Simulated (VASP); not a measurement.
# Rb (R-3m) in VASP: single point with PBEsol+D3(BJ)

Aim: the single point of Rb with PBEsol+D3(BJ).

Program: VASP 6.6.1. These are calculated values, not measurements. Logs are shortened: lines on timing, memory, paths and dates and some standing lists are left out, and cuts for length are marked.

**1. The cell of the first run**

The structure is trigonal, space group R-3m (No. 166). Conventional cell: a = 6.092 Å, b = 6.092 Å, c = 8.173 Å, α = 90.00°, β = 90.00°, γ = 120.00°. Within 5.8 Å of Rb (site symmetry -3m) lie 6 Rb at 4.45 Å.

**2. Single point, PBEsol+D3(BJ)**

Input file INCAR:

```
SYSTEM = Rb
PREC = Accurate
ENCUT = 500
EDIFF = 1E-6
ISMEAR = 1
SIGMA = 0.1
LREAL = .FALSE.
LASPH = .TRUE.
NELM = 120
ALGO = Normal
ISIF = 2
LWAVE = .FALSE.
LCHARG = .TRUE.
GGA = PS
IVDW = 12
LELF = .TRUE.
LVHAR = .TRUE.
NBANDS = 10
GGA_COMPAT = .FALSE.
```

Input file KPOINTS:

```
Automatic mesh
0
G
  5 5 5
  0 0 0
```

Input file POSCAR:

```
Rb
1.0
    3.0460000000      1.7586089200      2.7243333300
   -3.0460000000      1.7586089200      2.7243333300
    0.0000000000     -3.5172178400      2.7243333300
Rb
1
Direct
    0.0000000000      0.0000000000      0.0000000000
```

Potentials or basis: VASP PAW PBE potentials, release 64 (Rb_sv).

The run is started by

```bash
$ cat potpaw_PBE.64/Rb_sv/POTCAR > POTCAR
$ mpirun -np 1 vasp_std > vasp.out
```

OUTCAR:

```text
SYSTEM = Rb
   PREC = Accurate
   ENCUT = 500
   EDIFF = 1E-6
   ISMEAR = 1
   LREAL = .FALSE.
   LASPH = .TRUE.
   NELM = 120
   ISIF = 2
   GGA = PS
   IVDW = 12
 IVDW          = 12

 ion  position               nearest neighbor table
   1  0.000  0.000  0.000-

  LATTYP: Found a trigonal (rhomboedric) cell.
 ALAT       =     4.4489114878
 COS(alpha) =     0.0624762837

  Lattice vectors:

 A1 = (   3.0460000000,   1.7586089200,   2.7243333300)
 A2 = (  -3.0460000000,   1.7586089200,   2.7243333300)
 A3 = (   0.0000000000,  -3.5172178400,   2.7243333300)

Analysis of symmetry for initial positions (statically):
=====================================================================
 Subroutine PRICEL returns:
 Original cell was already a primitive cell.

 Routine SETGRP: Setting up the symmetry group for a
 trigonal (rhombohedral) supercell.

 Subroutine GETGRP returns: Found 12 space group operations
 (whereof 12 operations were pure point group operations)
 out of a pool of 12 trial point group operations.

The static configuration has the point symmetry D_3d.

Analysis of symmetry for dynamics (positions and initial velocities):
=====================================================================
 Subroutine PRICEL returns:
 Original cell was already a primitive cell.

 Routine SETGRP: Setting up the symmetry group for a
 trigonal (rhombohedral) supercell.

 Subroutine GETGRP returns: Found 12 space group operations
 (whereof 12 operations were pure point group operations)
 out of a pool of 12 trial point group operations.

The dynamic configuration has the point symmetry D_3d.

 Subroutine INISYM returns: Found 12 space group operations
 (whereof 12 operations are pure point group operations),
 and found     1 'primitive' translations

----------------------------------------------------------------------------------------

                                     Primitive cell

  volume of cell :      87.5610

  direct lattice vectors                    reciprocal lattice vectors
     3.046000000  1.758608920  2.724333330     0.164149705  0.094771876  0.122354093
    -3.046000000  1.758608920  2.724333330    -0.164149705  0.094771876  0.122354093
     0.000000000 -3.517217840  2.724333330     0.000000000 -0.189543752  0.122354093

  length of vectors
     4.448911488  4.448911488  4.448911488     0.225604428  0.225604428  0.225604428

  position of ions in fractional coordinates (direct lattice)
     0.000000000  0.000000000  0.000000000

  ion indices of the primitive-cell ions
   primitive index   ion index
                 1           1

----------------------------------------------------------------------------------------

 KPOINTS: Automatic mesh

Automatic generation of k-mesh.
 Grid dimensions read from file:
 generate k-points for:    5    5    5

 Generating k-lattice:

  Cartesian coordinates                     Fractional coordinates (reciprocal lattice)
     0.032829941  0.018954375  0.024470819     0.200000000 -0.000000000  0.000000000
    -0.032829941  0.018954375  0.024470819    -0.000000000  0.200000000  0.000000000
     0.000000000 -0.037908750  0.024470819     0.000000000  0.000000000  0.200000000

  Length of vectors
     0.045120886  0.045120886  0.045120886

  Shift w.r.t. Gamma in fractional coordinates (k-lattice)
     0.000000000  0.000000000  0.000000000

 Subroutine IBZKPT returns following result:
 ===========================================

 Found     19 irreducible k-points:

 Following reciprocal coordinates:
            Coordinates               Weight
  0.000000  0.000000  0.000000      1.000000
  0.200000  0.000000  0.000000      6.000000
  0.400000  0.000000  0.000000      6.000000
  0.200000  0.200000  0.000000      6.000000
  0.400000  0.200000  0.000000     12.000000
 -0.400000  0.200000  0.000000     12.000000
[... 11 lines left out ...]
  0.400000  0.400000  0.400000      2.000000
 -0.400000  0.400000  0.400000      6.000000
   k-points           NKPTS =     19   k-points in BZ     NKDIM =     19   number of bands    NBANDS=     10
   number of dos      NEDOS =    301   number of ions     NIONS =      1
   total plane-waves  NPLWV =  32768
   dimension x,y,z NGX =    32 NGY =   32 NGZ =   32
   dimension x,y,z NGXF=    64 NGYF=   64 NGZF=   64
   ions per type =               1
   NGX,Y,Z   is equivalent  to a cutoff of  11.96, 11.96, 11.96 a.u.
   NGXF,Y,Z  is equivalent  to a cutoff of  23.92, 23.92, 23.92 a.u.
 SYSTEM =  Rb
   PREC   = accura    normal or accurate (medium, high low for compatibility)
   ISTART =      0    job   : 0-new  1-cont  2-samecut
   ICHARG =      2    charge: 1-file 2-atom 10-const
   ISPIN  =      1    spin polarized calculation?
   LNONCOLLINEAR =      F non collinear calculations
   LSORBIT =      F    spin-orbit coupling
   LASPH  =      T    aspherical Exc in radial PAW
   ENCUT  =  500.0 eV  36.75 Ry    6.06 a.u.   8.11  8.11  8.11*2*pi/ulx,y,z
   NELM   =    120;   NELMIN=  2; NELMDL= -5     # of ELM steps
   EDIFF  = 0.1E-05   stopping-criterion for ELM
   LREAL  =      F    real-space projection
[... 7 lines left out ...]
   TEBEG  =    0.0;   TEEND  =   0.0 temperature during run
   PSTRESS=    0.0 pullay stress
   NELECT =       9.0000    total number of electrons
   NUPDOWN=      -1.0000    fix difference up-down
   EMIN   =  10.00;   EMAX   =-10.00  energy-range for DOS
   EFERMI =   0.00;   METHOD = LEGACY
   ISMEAR =     1;   SIGMA  =   0.10  broadening in eV -4-tet -1-fermi 0-gaus
   EFERMI_NEDOS =   21; number of points for ismear=-14 and -15
   IALGO  =     38    algorithm
   IMIX   =      4    mixing-type and parameters
     AMIX     =   0.40;   BMIX     =  1.00
     AMIX_MAG =   1.60;   BMIX_MAG =  1.00
  volume/ion in A,a.u.               =      87.56       590.89
  Fermi-wavevector in a.u.,A,eV,Ry     =   0.766865  1.449164  8.001335  0.588082
  Thomas-Fermi vector in A             =   1.867297
   LORBIT       =      0    0 simple, 1 ext, 2 COOP (PROOUT), +10 PAW based schemes
   GGA     = PS    functional components
   LHFCALC =     F    Hartree Fock is set to
   AEXX    =    0.0000 exact exchange contribution
   IVDW    =    12    specifies the selected vdW correction
   LEPSILON=     F    determine dielectric tensor
   LRPA    =     F    only Hartree local field effects (RPA)
 non-spin polarized calculation
 Methfessel and Paxton  Order N= 1 SIGMA  =   0.10
  energy-cutoff  :      500.00
  volume of cell :       87.56
 maximum number of plane-waves:      2233
   NGX = 17   NGY = 17   NGZ = 17

 number of electron       9.0000000 magnetization

 Free energy of the ion-electron system (eV)
  ---------------------------------------------------
  ext. energy  EPLUGINS =         0.00000000
  ---------------------------------------------------
  free energy    TOTEN  =        -0.91858834 eV

  energy without entropy =       -0.92070648  energy(sigma->0) =       -0.91929438

 E-fermi :  -0.0362     XC(G=0):  -5.6105

 val. band max:       -0.0953905989   @ k =   0.4000   0.2000   0.2000
 cond. band min:       0.1068977554   @ k =  -0.2000   0.4000   0.2000
 fundamental gap:      0.2022883543
 Fermi energy:        -0.0361771956

 k-point     1 :       0.0000    0.0000    0.0000
  band No.  band energies     occupation
      1     -28.9377      2.00000
      2     -12.9588      2.00000
      3     -12.9588      2.00000
      4     -12.9526      2.00000
      5      -1.9755      2.00000
      6       2.3987      0.00000
      7       2.3987      0.00000
      8       6.0328      0.00000
      9       6.1128      0.00000
     10       6.1212      0.00000

 k-point     2 :       0.2000    0.0000    0.0000
  band No.  band energies     occupation
      1     -28.9351      2.00000
      2     -13.0174      2.00000
      3     -12.9537      2.00000
      4     -12.9497      2.00000
      5      -1.5939      2.00000
      6       2.1498      0.00000
      7       2.5699      0.00000
      8       5.0199      0.00000
      9       5.0485      0.00000
     10       5.4569      0.00000

 k-point     3 :       0.4000    0.0000    0.0000
  band No.  band energies     occupation
      1     -28.9310      2.00000
      2     -13.1127      2.00000
      3     -12.9454      2.00000
      4     -12.9417      2.00000
      5      -0.5833      2.00000
      6       0.9359     -0.00000
      7       2.9014      0.00000
      8       4.3842      0.00000
      9       4.4456      0.00000
     10       6.2729      0.00000

 k-point     4 :       0.2000    0.2000    0.0000
  band No.  band energies     occupation
      1     -28.9327      2.00000
      2     -13.0141      2.00000
      3     -13.0068      2.00000
      4     -12.9469      2.00000
      5      -1.2647      2.00000
      6       2.3809      0.00000
      7       2.4887      0.00000
      8       3.8305      0.00000
      9       5.0291      0.00000
     10       5.5916      0.00000

 k-point     5 :       0.4000    0.2000    0.0000
  band No.  band energies     occupation
      1     -28.9286      2.00000
      2     -13.1048      2.00000
      3     -13.0005      2.00000
      4     -12.9389      2.00000
      5      -0.3084      2.00081
      6       1.2036     -0.00000
      7       3.0007      0.00000
      8       3.4879      0.00000
      9       4.5722      0.00000
     10       5.5773      0.00000

 k-point     6 :      -0.4000    0.2000    0.0000
  band No.  band energies     occupation
      1     -28.9286      2.00000
      2     -13.1054      2.00000
      3     -13.0017      2.00000
      4     -12.9387      2.00000
      5      -0.1711      2.06689
      6       1.0647     -0.00000
      7       2.7711      0.00000
      8       3.7717      0.00000
      9       4.5482      0.00000
     10       5.4750      0.00000

 k-point     7 :      -0.2000    0.2000    0.0000
  band No.  band energies     occupation
      1     -28.9326      2.00000
      2     -13.0135      2.00000
      3     -13.0105      2.00000
      4     -12.9467      2.00000
      5      -1.1827      2.00000
      6       2.2578      0.00000
      7       2.3560      0.00000
      8       4.1772      0.00000
      9       4.9515      0.00000
     10       5.4667      0.00000

 k-point     8 :       0.4000    0.4000    0.0000
  band No.  band energies     occupation
      1     -28.9246      2.00000
      2     -13.1009      2.00000
      3     -13.0831      2.00000
      4     -12.9311      2.00000
      5       0.4144     -0.00000
      6       1.5243     -0.00000
      7       2.5939      0.00000
      8       2.8568      0.00000
      9       4.7241      0.00000
     10       5.0008      0.00000

 k-point     9 :      -0.4000    0.4000    0.0000
  band No.  band energies     occupation
      1     -28.9246      2.00000
      2     -13.0996      2.00000
      3     -13.0856      2.00000
      4     -12.9310      2.00000
      5       0.6021     -0.00000
      6       1.4220     -0.00000
      7       2.1386      0.00000
      8       3.2222      0.00000
      9       4.8268      0.00000
     10       4.8511      0.00000
[... 53 lines left out ...]
 k-point    14 :       0.4000    0.4000    0.2000
  band No.  band energies     occupation
      1     -28.9222      2.00000
      2     -13.0940      2.00000
      3     -13.0756      2.00000
      4     -12.9849      2.00000
      5       0.5710     -0.00000
      6       1.9065     -0.00000
      7       2.4267      0.00000
      8       3.0550      0.00000
      9       4.3508      0.00000
     10       4.7273      0.00000

 k-point    15 :      -0.4000    0.4000    0.2000
  band No.  band energies     occupation
      1     -28.9221      2.00000
      2     -13.0928      2.00000
      3     -13.0784      2.00000
      4     -12.9859      2.00000
      5       0.8342     -0.00000
      6       1.8038     -0.00000
      7       2.0976      0.00000
      8       3.1912      0.00000
      9       4.4083      0.00000
     10       4.4614      0.00000

 k-point    16 :      -0.2000    0.4000    0.2000
  band No.  band energies     occupation
      1     -28.9261      2.00000
      2     -13.0975      2.00000
      3     -12.9974      2.00000
      4     -12.9949      2.00000
      5       0.1069     -0.06119
      6       1.4168     -0.00000
      7       2.7738      0.00000
      8       3.4571      0.00000
      9       4.0890      0.00000
     10       4.8332      0.00000

 k-point    17 :      -0.4000   -0.4000    0.2000
  band No.  band energies     occupation
      1     -28.9221      2.00000
      2     -13.0940      2.00000
      3     -13.0764      2.00000
      4     -12.9871      2.00000
      5       0.7626     -0.00000
      6       1.7972     -0.00000
      7       2.4563      0.00000
      8       3.0195      0.00000
      9       3.9333      0.00000
     10       4.7628      0.00000

 k-point    18 :       0.4000    0.4000    0.4000
  band No.  band energies     occupation
      1     -28.9183      2.00000
      2     -13.0905      2.00000
      3     -13.0643      2.00000
      4     -13.0643      2.00000
      5       1.0692     -0.00000
      6       2.1731      0.00000
      7       2.1731      0.00000
      8       3.5096      0.00000
      9       4.4985      0.00000
     10       4.5511      0.00000

 k-point    19 :      -0.4000    0.4000    0.4000
  band No.  band energies     occupation
      1     -28.9182      2.00000
      2     -13.0889      2.00000
      3     -13.0673      2.00000
      4     -13.0648      2.00000
      5       1.3870     -0.00000
      6       1.8001     -0.00000
      7       2.1881      0.00000
      8       3.5349      0.00000
      9       4.1413      0.00000
     10       4.5780      0.00000

------------------------ aborting loop because EDIFF is reached ----------------------------------------

 Edisp (eV)   -0.12802

 E8    (eV) :    -0.1000

  FORCE on cell =-STRESS in cart. coord.  units (eV):
  Direction    XX          YY          ZZ          XY          YZ          ZX
  --------------------------------------------------------------------------------------
  -------------------------------------------------------------------------------------
  Total      -0.11273    -0.11273     0.12527     0.00000     0.00000     0.00000
  in kB      -2.06274    -2.06274     2.29216     0.00000     0.00000     0.00000
  external pressure =       -0.61 kB  Pullay stress =        0.00 kB

 VOLUME and BASIS-vectors are now :
 -----------------------------------------------------------------------------
  energy-cutoff  :      500.00
  volume of cell :       87.56
      direct lattice vectors                 reciprocal lattice vectors
     3.046000000  1.758608920  2.724333330     0.164149705  0.094771876  0.122354093
    -3.046000000  1.758608920  2.724333330    -0.164149705  0.094771876  0.122354093
     0.000000000 -3.517217840  2.724333330     0.000000000 -0.189543752  0.122354093

 POSITION                                       TOTAL-FORCE (eV/Angst)
 -----------------------------------------------------------------------------------
      0.00000      0.00000      0.00000        -0.000000      0.000000     -0.000000
 -----------------------------------------------------------------------------------
    total drift:                                0.000000     -0.000000      0.000000

  FREE ENERGIE OF THE ION-ELECTRON SYSTEM (eV)
  ---------------------------------------------------
  free  energy   TOTEN  =        -1.0466111916 eV

  energy  without entropy=       -1.0487293346  energy(sigma->0) =       -1.04731724
```

Run time: 7.8 s. Hardware: 1 thread of Intel Xeon 8481C, shared host; peak memory 0.18 GiB.

What came out:

```yaml
Free_energy: -1.0466 eV
Pressure: -0.1 GPa
Band_gap_on_the_k_mesh: zero (an odd number of electrons rules out a gap without spin polarisation)
Dispersion_energy_per_atom: -0.128 eV
```

Levels at points of the mesh, in eV from the Fermi level:
```csv
k point,band 1,band 2,band 3,band 4,band 5,band 6,band 7,band 8,band 9,band 10
"(0.00, 0.00, 0.00)",-28.90,-12.92,-12.92,-12.92,-1.94,2.43,2.43,6.07,6.15,6.16
```

Caveat: three body term missing; the PAW data sets were made with another functional, which shifts forces and pressure a little.

The gap in the log of VASP goes by the Fermi energy; the results here count the filled bands.